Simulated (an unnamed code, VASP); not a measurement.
**CaGaSiH in VASP and in the unnamed code**

Contents of INCAR:

```
SYSTEM = CaGaSiH
PREC = Accurate ; ENCUT = 520
EDIFF = 1E-7 ; ISMEAR = 0
SIGMA = 0.03 ; LREAL = .FALSE.
LASPH = .TRUE. ; NELM = 80
ALGO = Fast ; ISIF = 2
LWAVE = .FALSE. ; LCHARG = .FALSE.
GGA = CA ; NBANDS = 22
```

The input KPOINTS:

```
Automatic mesh
0
G
  9 9 8
  0 0 0
```

Contents of POSCAR:

```
CaGaSiH
1.0
    4.0911015028      0.0000000000      0.0000000000
   -2.0455507514      3.5429978309      0.0000000000
    0.0000000000      0.0000000000      4.7628000000
Ca Ga Si H
1 1 1 1
Direct
    0.3333333333      0.6666666667      0.0000000000
    0.0000000000      0.0000000000      0.5568000000
    0.6666666667      0.3333333333      0.4337000000
    0.0000000000      0.0000000000      0.9250000000
```

Input for the unnamed code:

```yaml
crystal:
  lattice:
    - [4.0911015028, 0.0, 0.0]
    - [-2.0455507514, 3.5429978309, 0.0]
    - [0.0, 0.0, 4.7628]
  atoms:
    - { symbol: Ca, position: [0.3333333333, 0.6666666667, 0.0] }
    - { symbol: Ga, position: [0.0, 0.0, 0.5568] }
    - { symbol: Si, position: [0.6666666667, 0.3333333333, 0.4337] }
    - { symbol: H, position: [0.0, 0.0, 0.925] }
basis:
  ecutwfc: 420
kpoints:
  mp_grid: { grid: [9, 9, 8] }
hamiltonian:
  xc: lda
scf:
  occupations: { method: gaussian, width: 0.03 }
output:
  forces: true
  stress: true
  eigenvalues: true
```

Alike in both runs: task single point; functional LDA; k mesh 9 × 9 × 8; occupations gaussian, width 0.03 eV; no spin polarisation.

```csv
,VASP,unnamed code
version,VASP 6.6.1,unnamed code
potentials or method,"VASP PAW LDA potentials, release 64 (Ca_sv, Ga_d, Si, H)","scalar-relativistic, plane waves, PAW"
plane-wave cutoff (eV),520,420
valence electrons in the cell,28,28
```

```tsv
	VASP	unnamed code	unnamed code less VASP
gap on the k mesh at the Fermi level (eV)	0.16	0.16	-0.002
least direct gap on the mesh (eV)	1.25	1.22	-0.023
pressure (GPa)	-4.3	-4.4	-0.12
largest component of the traceless stress (GPa)	0.44	0.48	+0.049
rms of the force components (eV/Å)	0.017	0.018	+0.0008
```

Atom by atom the forces differ by 0.003 eV/Å (rms over components).

Caveats: an odd mesh through Γ misses points on the zone boundary, where band edges often lie. A hybrid or GW would open this gap; LDA tends to underestimate it.
